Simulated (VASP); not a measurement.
# Lu2C in VASP: single point with LDA

Aim: the single point of Lu2C with LDA.

Program: VASP 6.6.1. These are calculated values, not measurements. Logs are shortened: lines on timing, memory, paths and dates and some standing lists are left out, and cuts for length are marked.

### 1 The cell of the first run

The cell holds a slab with vacuum, 6 atoms: a = 3.495 Å, b = 3.495 Å, c = 20.435 Å, α = 90.00°, β = 90.00°, γ = 120.00°.

### 2 Single point, LDA

Input file INCAR:

```
SYSTEM = Lu2C
PREC     = Accurate       ! precision mode
ENCUT    = 520            ! plane-wave cutoff, eV
EDIFF    = 1E-6           ! SCF threshold, eV
ISMEAR   = -1             ! smearing method
SIGMA    = 0.1            ! smearing width, eV
LREAL    = .False.        ! projectors in reciprocal space
LASPH    = .True.         ! aspherical terms in the spheres
NELM     = 100            ! most SCF steps
ALGO     = Normal         ! electronic algorithm
ISIF     = 2              ! what is computed and relaxed
LWAVE    = .False.        ! write WAVECAR
LCHARG   = .False.        ! write CHGCAR
LDIPOL   = .True.       
IDIPOL   = 3            
DIPOL    = 0.5 0.5 0.495
GGA      = CA             ! functional
NBANDS   = 63             ! bands
```

Input file KPOINTS:

```
Automatic mesh
0
Gamma
  6 6 1
  0 0 0
```

Input file POSCAR:

```
Lu2C
1.0
    3.4945024402      0.0000000000      0.0000000000
   -1.7472512201      3.0263278868      0.0000000000
    0.0000000000      0.0000000000     20.4353308464
Lu C
4 2
Direct
    0.0000000000      0.0000000000      0.4207248178
    0.6666666667      0.3333333333      0.2936091441
    0.6666666667      0.3333333333      0.6922113230
    0.3333333333      0.6666666667      0.5693628413
    0.3333333333      0.6666666667      0.3571669810
    0.0000000000      0.0000000000      0.6370744724
```

Potentials or basis: VASP PAW PBE potentials, release 64 (Lu, C).

The run is started by

```
$ cat potpaw_PBE.64/Lu/POTCAR potpaw_PBE.64/C/POTCAR > POTCAR
$ mpirun -np 1 vasp_std > vasp.out
```

OUTCAR:

```text
SYSTEM = Lu2C
   PREC = Accurate
   ENCUT = 520
   EDIFF = 1E-6
   ISMEAR = -1
   LREAL = .False.
   LASPH = .True.
   NELM = 100
   ISIF = 2
   GGA = CA

 ion  position               nearest neighbor table
   1  0.000  0.000  0.421-   5 2.40   5 2.40   5 2.40   2 3.29   2 3.29   2 3.29   4 3.65   4 3.65
                             4 3.65
   2  0.667  0.333  0.294-   5 2.40   5 2.40   5 2.40   1 3.29   1 3.29   1 3.29
   3  0.667  0.333  0.692-   6 2.31   6 2.31   6 2.31   4 3.22   4 3.22   4 3.22
   4  0.333  0.667  0.569-   6 2.45   6 2.45   6 2.45   3 3.22   3 3.22   3 3.22   1 3.65   1 3.65
                             1 3.65
   5  0.333  0.667  0.357-   1 2.40   1 2.40   1 2.40   2 2.40   2 2.40   2 2.40
   6  0.000  0.000  0.637-   3 2.31   3 2.31   3 2.31   4 2.45   4 2.45   4 2.45

  LATTYP: Found a hexagonal cell.
 ALAT       =     3.4945024402
 C/A-ratio  =     5.8478513597

  Lattice vectors:

 A1 = (   3.4945024402,   0.0000000000,   0.0000000000)
 A2 = (  -1.7472512201,   3.0263278868,   0.0000000000)
 A3 = (   0.0000000000,   0.0000000000,  20.4353308464)

Analysis of symmetry for initial positions (statically):
=====================================================================
 Subroutine PRICEL returns:
 Original cell was already a primitive cell.

 Routine SETGRP: Setting up the symmetry group for a
 hexagonal supercell.

 Subroutine GETGRP returns: Found  6 space group operations
 (whereof  6 operations were pure point group operations)
 out of a pool of 24 trial point group operations.

The static configuration has the point symmetry C_3v.

Analysis of symmetry for dynamics (positions and initial velocities):
=====================================================================
 Subroutine PRICEL returns:
 Original cell was already a primitive cell.

 Routine SETGRP: Setting up the symmetry group for a
 hexagonal supercell.

 Subroutine GETGRP returns: Found  6 space group operations
 (whereof  6 operations were pure point group operations)
 out of a pool of 24 trial point group operations.

The dynamic configuration has the point symmetry C_3v.

 Subroutine INISYM returns: Found  6 space group operations
 (whereof  6 operations are pure point group operations),
 and found     1 'primitive' translations

----------------------------------------------------------------------------------------

                                     Primitive cell

  volume of cell :     216.1140

  direct lattice vectors                    reciprocal lattice vectors
     3.494502440  0.000000000  0.000000000     0.286163772  0.165216731  0.000000000
    -1.747251220  3.026327887  0.000000000     0.000000000  0.330433462  0.000000000
     0.000000000  0.000000000 20.435330846     0.000000000  0.000000000  0.048934857

  length of vectors
     3.494502440  3.494502440 20.435330846     0.330433462  0.330433462  0.048934857

  position of ions in fractional coordinates (direct lattice)
     0.000000000  0.000000000  0.420724818
     0.666666667  0.333333333  0.293609144
     0.666666667  0.333333333  0.692211323
     0.333333333  0.666666667  0.569362841
     0.333333333  0.666666667  0.357166981
     0.000000000  0.000000000  0.637074472

  ion indices of the primitive-cell ions
   primitive index   ion index
                 1           1
                 2           2
                 3           3
                 4           4
                 5           5
                 6           6

----------------------------------------------------------------------------------------

 KPOINTS: Automatic mesh

Automatic generation of k-mesh.
 Grid dimensions read from file:
 generate k-points for:    6    6    1

 Generating k-lattice:

  Cartesian coordinates                     Fractional coordinates (reciprocal lattice)
     0.047693962  0.027536122  0.000000000     0.166666667  0.000000000  0.000000000
     0.000000000  0.055072244  0.000000000     0.000000000  0.166666667  0.000000000
     0.000000000  0.000000000  0.048934857     0.000000000  0.000000000  1.000000000

  Length of vectors
     0.055072244  0.055072244  0.048934857

  Shift w.r.t. Gamma in fractional coordinates (k-lattice)
     0.000000000  0.000000000  0.000000000

 Subroutine IBZKPT returns following result:
 ===========================================

 Found      7 irreducible k-points:

 Following reciprocal coordinates:
            Coordinates               Weight
  0.000000  0.000000  0.000000      1.000000
  0.166667  0.000000  0.000000      6.000000
  0.333333  0.000000  0.000000      6.000000
  0.500000  0.000000  0.000000      3.000000
  0.166667  0.166667  0.000000      6.000000
  0.333333  0.166667  0.000000     12.000000
  0.333333  0.333333  0.000000      2.000000
   k-points           NKPTS =      7   k-points in BZ     NKDIM =      7   number of bands    NBANDS=     63
   number of dos      NEDOS =    301   number of ions     NIONS =      6
   total plane-waves  NPLWV = 125440
   dimension x,y,z NGX =    28 NGY =   28 NGZ =  160
   dimension x,y,z NGXF=    56 NGYF=   56 NGZF=  320
   ions per type =               4   2
   NGX,Y,Z   is equivalent  to a cutoff of  13.32, 13.32, 13.02 a.u.
   NGXF,Y,Z  is equivalent  to a cutoff of  26.64, 26.64, 26.03 a.u.
 SYSTEM =  Lu2C
   PREC   = accura    normal or accurate (medium, high low for compatibility)
   ISTART =      0    job   : 0-new  1-cont  2-samecut
   ICHARG =      2    charge: 1-file 2-atom 10-const
   ISPIN  =      1    spin polarized calculation?
   LNONCOLLINEAR =      F non collinear calculations
   LSORBIT =      F    spin-orbit coupling
   LASPH  =      T    aspherical Exc in radial PAW
   ENCUT  =  520.0 eV  38.22 Ry    6.18 a.u.   6.50  6.50 38.00*2*pi/ulx,y,z
   NELM   =    100;   NELMIN=  2; NELMDL= -5     # of ELM steps
   EDIFF  = 0.1E-05   stopping-criterion for ELM
   LREAL  =      F    real-space projection
   EDIFFG = 0.1E-04   stopping-criterion for IOM
   NSW    =      0    number of steps for IOM
   IBRION =     -1    ionic relax: 0-MD 1-quasi-New 2-CG
   NFREE  =      0    steps in history (QN), initial steepest desc. (CG)
   ISIF   =      2    stress and relaxation
   ISYM   =      2    0-nonsym 1-usesym 2-fastsym
   POTIM  = 0.5000    time-step for ionic-motion
   TEBEG  =    0.0;   TEEND  =   0.0 temperature during run
   PSTRESS=    0.0 pullay stress
   NELECT =     108.0000    total number of electrons
   NUPDOWN=      -1.0000    fix difference up-down
   EMIN   =  10.00;   EMAX   =-10.00  energy-range for DOS
   EFERMI =   0.00;   METHOD = LEGACY
   ISMEAR =    -1;   SIGMA  =   0.10  broadening in eV -4-tet -1-fermi 0-gaus
   EFERMI_NEDOS =   21; number of points for ismear=-14 and -15
   IALGO  =     38    algorithm
   IMIX   =      4    mixing-type and parameters
     AMIX     =   0.40;   BMIX     =  1.00
     AMIX_MAG =   1.60;   BMIX_MAG =  1.00
  volume/ion in A,a.u.               =      36.02       243.07
  Fermi-wavevector in a.u.,A,eV,Ry     =   1.299137  2.455014 22.963341  1.687758
  Thomas-Fermi vector in A             =   2.430421
   LORBIT       =      0    0 simple, 1 ext, 2 COOP (PROOUT), +10 PAW based schemes
   GGA     = CA    functional components
   LHFCALC =     F    Hartree Fock is set to
   AEXX    =    0.0000 exact exchange contribution
   IVDW    =     0    specifies the selected vdW correction
   LEPSILON=     F    determine dielectric tensor
   LRPA    =     F    only Hartree local field effects (RPA)
 non-spin polarized calculation
  energy-cutoff  :      520.00
  volume of cell :      216.11
 maximum number of plane-waves:      5907
 NGX is ok and might be reduce to    28
   NGX = 13   NGY = 13   NGZ = 75

 dipolmoment           0.000000      0.000000      0.024796 electrons x Angstroem

 number of electron     108.0000000 magnetization

 dipolmoment           0.000000      0.000000     -0.010508 electrons x Angstroem

 Free energy of the ion-electron system (eV)
  ---------------------------------------------------
  ext. energy  EPLUGINS =         0.00000000
  ---------------------------------------------------
  free energy    TOTEN  =       -41.93312357 eV

  energy without entropy =      -41.74705414  energy(sigma->0) =      -41.84008886

 E-fermi :  -0.1926     XC(G=0):  -7.2643

 val. band max:       -0.2047732190   @ k =   0.3333   0.1667   0.0000
 cond. band min:      -0.1311038360   @ k =   0.3333   0.0000   0.0000
 fundamental gap:      0.0736693830
 Fermi energy:        -0.1926066688

 k-point     1 :       0.0000    0.0000    0.0000
  band No.  band energies     occupation
      1     -55.8595      2.00000
      2     -55.6477      2.00000
      3     -55.5107      2.00000
      4     -55.3453      2.00000
      5     -26.9314      2.00000
      6     -26.8679      2.00000
[... 55 lines left out ...]
     62       3.0796      0.00000
     63       3.6031      0.00000

 k-point     2 :       0.1667    0.0000    0.0000
  band No.  band energies     occupation
      1     -55.8548      2.00000
      2     -55.6422      2.00000
      3     -55.5068      2.00000
      4     -55.3408      2.00000
      5     -26.9085      2.00000
      6     -26.8444      2.00000
[... 55 lines left out ...]
     62       2.7297      0.00000
     63       3.1651      0.00000

 k-point     3 :       0.3333    0.0000    0.0000
  band No.  band energies     occupation
      1     -55.8453      2.00000
      2     -55.6312      2.00000
      3     -55.4989      2.00000
      4     -55.3317      2.00000
      5     -26.8980      2.00000
      6     -26.8391      2.00000
[... 55 lines left out ...]
     62       3.5244      0.00000
     63       3.8475      0.00000

 k-point     4 :       0.5000    0.0000    0.0000
  band No.  band energies     occupation
      1     -55.8406      2.00000
      2     -55.6256      2.00000
      3     -55.4950      2.00000
      4     -55.3271      2.00000
      5     -26.9769      2.00000
      6     -26.8574      2.00000
[... 55 lines left out ...]
     62       4.0269      0.00000
     63       4.1324      0.00000

 k-point     5 :       0.1667    0.1667    0.0000
  band No.  band energies     occupation
      1     -55.8477      2.00000
      2     -55.6339      2.00000
      3     -55.5009      2.00000
      4     -55.3339      2.00000
      5     -26.8828      2.00000
      6     -26.8172      2.00000
[... 55 lines left out ...]
     62       3.0858      0.00000
     63       3.8650      0.00000

 k-point     6 :       0.3333    0.1667    0.0000
  band No.  band energies     occupation
      1     -55.8406      2.00000
      2     -55.6256      2.00000
      3     -55.4950      2.00000
      4     -55.3271      2.00000
      5     -26.9277      2.00000
      6     -26.8334      2.00000
[... 55 lines left out ...]
     62       3.1808      0.00000
     63       4.0548      0.00000

 k-point     7 :       0.3333    0.3333    0.0000
  band No.  band energies     occupation
      1     -55.8382      2.00000
      2     -55.6228      2.00000
      3     -55.4930      2.00000
      4     -55.3248      2.00000
      5     -26.8617      2.00000
      6     -26.8461      2.00000
[... 55 lines left out ...]
     62       3.4750      0.00000
     63       3.7478      0.00000

------------------------ aborting loop because EDIFF is reached ----------------------------------------

 vacuum level on the upper side and lower side of the slab       (xc-potential included)        -0.679        -0.496

  FORCE on cell =-STRESS in cart. coord.  units (eV):
  Direction    XX          YY          ZZ          XY          YZ          ZX
  --------------------------------------------------------------------------------------
  -------------------------------------------------------------------------------------
  Total       -4.0423259     -4.0423259     -0.6864865      0.0000000      0.0000000      0.0000000
  in kB      -29.9680789    -29.9680789     -5.0893176      0.0000000      0.0000000      0.0000000
  external PRESSURE =     -21.6751585 kB  Pullay stress =       0.0000000 kB

 VOLUME and BASIS-vectors are now :
 -----------------------------------------------------------------------------
  energy-cutoff  :      520.00
  volume of cell :      216.11
      direct lattice vectors                 reciprocal lattice vectors
     3.494502440  0.000000000  0.000000000     0.286163772  0.165216731  0.000000000
    -1.747251220  3.026327887  0.000000000     0.000000000  0.330433462  0.000000000
     0.000000000  0.000000000 20.435330846     0.000000000  0.000000000  0.048934857

 POSITION                                       TOTAL-FORCE (eV/Angst)
 -----------------------------------------------------------------------------------
      0.00000      0.00000      8.59765         0.000000     -0.000000     -0.211221
      1.74725      1.00878      6.00000        -0.000000      0.000000      0.767575
      1.74725      1.00878     14.14557         0.000000     -0.000000      0.102961
     -0.00000      2.01755     11.63512        -0.000000     -0.000000     -0.065019
     -0.00000      2.01755      7.29883         0.000000     -0.000000     -0.578641
      0.00000      0.00000     13.01883         0.000000     -0.000000     -0.015654
 -----------------------------------------------------------------------------------
    total drift:                               -0.000001      0.000001     -0.000058

  FREE ENERGIE OF THE ION-ELECTRON SYSTEM (eV)
  ---------------------------------------------------
  free  energy   TOTEN  =       -41.9331235716 eV

  energy  without entropy=      -41.7470541411  energy(sigma->0) =      -41.84008886

 vacuum level on the upper side and lower side of the slab         3.128         3.317
```

It took 5.2 min on 1 thread of Intel Xeon Platinum 8259CL at 2.50GHz (Skylake/Cascade Lake), shared host; peak memory 0.3 GiB.

What came out:

```
Free energy            : -41.9331 eV
Largest force          : 0.768 eV/Å
Band gap on the k mesh : zero (bands 54 and 55 overlap by 0.84 eV)
```

Forces on the atoms (eV/Å):
```
Lu   0.000  0.000 -0.211
Lu   0.000  0.000  0.768
Lu   0.000  0.000  0.103
Lu   0.000  0.000 -0.065
C    0.000  0.000 -0.579
C    0.000  0.000 -0.016
```

Levels at points of the mesh, in eV from the Fermi level:
| k point | band 51 | band 52 | band 53 | band 54 | band 55 | band 56 | band 57 | band 58 |
| --- | --- | --- | --- | --- | --- | --- | --- | --- |
| (0.00, 0.00, 0.00) | -1.74 | -1.45 | -1.45 | -0.85 | -0.40 | 1.46 | 2.23 | 2.23 |
| (0.50, 0.00, 0.00) | -1.57 | -1.39 | -0.54 | -0.46 | -0.24 | 0.70 | 0.71 | 1.07 |

Caveat: the PAW data sets were made with another functional, which shifts forces and pressure a little; spin-orbit coupling is left out, which moves the levels of the heavy elements.
